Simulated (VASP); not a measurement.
Input of a VASP 6.6.1 run:

Contents of INCAR:

```
PREC = Accurate
ENCUT = 520
EDIFF = 1E-6
ISMEAR = 0
SIGMA = 0.1
LREAL = Auto
LASPH = T
NELM = 60
ALGO = Fast
ISIF = 2
LWAVE = F
LCHARG = F
GGA = PE
NBANDS = 110
```

The input KPOINTS:

```
regular mesh
0
Gamma
  2 2 2
```

Contents of POSCAR:

```
Ca8Cl8F7
1.0
    7.8919660000      0.0000000000      0.0000000000
    0.0000000000      7.8919660000      0.0000000000
    0.0000000000      0.0000000000      6.9090170000
Ca Cl F
8 8 7
Direct
    0.1243948593      0.1240480509      0.1905508410
    0.3753048353      0.3750325331      0.8088664422
    0.1243159182      0.6259517590      0.1905954204
    0.3704339324      0.8749956601      0.7998729776
    0.6243639418      0.1289128716      0.1996036484
    0.8733846547      0.3749585338      0.8088731002
    0.6243582398      0.6211025238      0.1995940957
    0.8782145032      0.8750031361      0.7999402809
    0.1242844939      0.1258083220      0.6434995022
    0.3735412697      0.3749437086      0.3559921766
    0.1243947326      0.6241941488      0.6434665018
    0.3779267422      0.8750739676      0.3495268574
    0.6244019551      0.1214300721      0.6499302289
    0.8751674804      0.3750315194      0.3559557025
    0.6243294763      0.6285906452      0.6499121366
    0.8707502034      0.8749424415      0.3495191863
    0.3756947255      0.1236717188     -0.0003372404
    0.1243794005      0.3749965471     -0.0002765951
    0.3756479691      0.6263322726     -0.0002260814
    0.1243316304      0.8750092182     -0.0010267741
    0.8730254286      0.1236933864     -0.0002217392
    0.6243204798      0.3750133997      0.0004987685
    0.8730317642      0.6262919784     -0.0002919373
```

Potentials or basis: VASP PAW PBE potentials, release 64 (Ca_sv, Cl, F).

Command:

```sh
$ cat potpaw_PBE.64/Ca_sv/POTCAR potpaw_PBE.64/Cl/POTCAR potpaw_PBE.64/F/POTCAR > POTCAR
$ mpirun -np 1 vasp_std > vasp.out
```

Question: Predict the band gap on the k mesh.

Answer: None (metal or under the smearing width).

Question: Predict the largest force.

Answer: 0.038 eV/Å.

Forces on the atoms (eV/Å):
```
Ca   0.000  0.002  0.038
Ca  -0.001  0.000 -0.036
Ca   0.001 -0.002  0.037
Ca   0.020  0.000 -0.023
Ca   0.000 -0.020  0.023
Ca   0.003  0.001 -0.036
Ca  -0.001  0.020  0.023
Ca  -0.018  0.000 -0.023
Cl   0.001  0.002 -0.001
Cl  -0.001  0.000  0.002
Cl   0.000 -0.002 -0.001
Cl   0.000 -0.001  0.006
Cl   0.000  0.000 -0.006
Cl   0.002  0.000  0.001
Cl   0.000  0.000 -0.005
Cl   0.001  0.001  0.006
F    0.008 -0.010 -0.001
F   -0.002  0.000 -0.001
F    0.008  0.010 -0.002
F   -0.004  0.000 -0.005
F   -0.007 -0.007  0.000
F   -0.001  0.000  0.005
F   -0.007  0.007  0.000
```

Caveat: the k mesh is coarse (spacing up to 0.45 Å⁻¹), so the values aren't converged; an odd number of electrons without spin polarisation forces a metal; a magnetic or distorted state may lie lower.

Cost: the PBE single point behind this (23 atoms in its input) took 18 min on one MPI rank of Intel Xeon Platinum 8259CL (Skylake/Cascade Lake). The host was shared, so the time is rough.
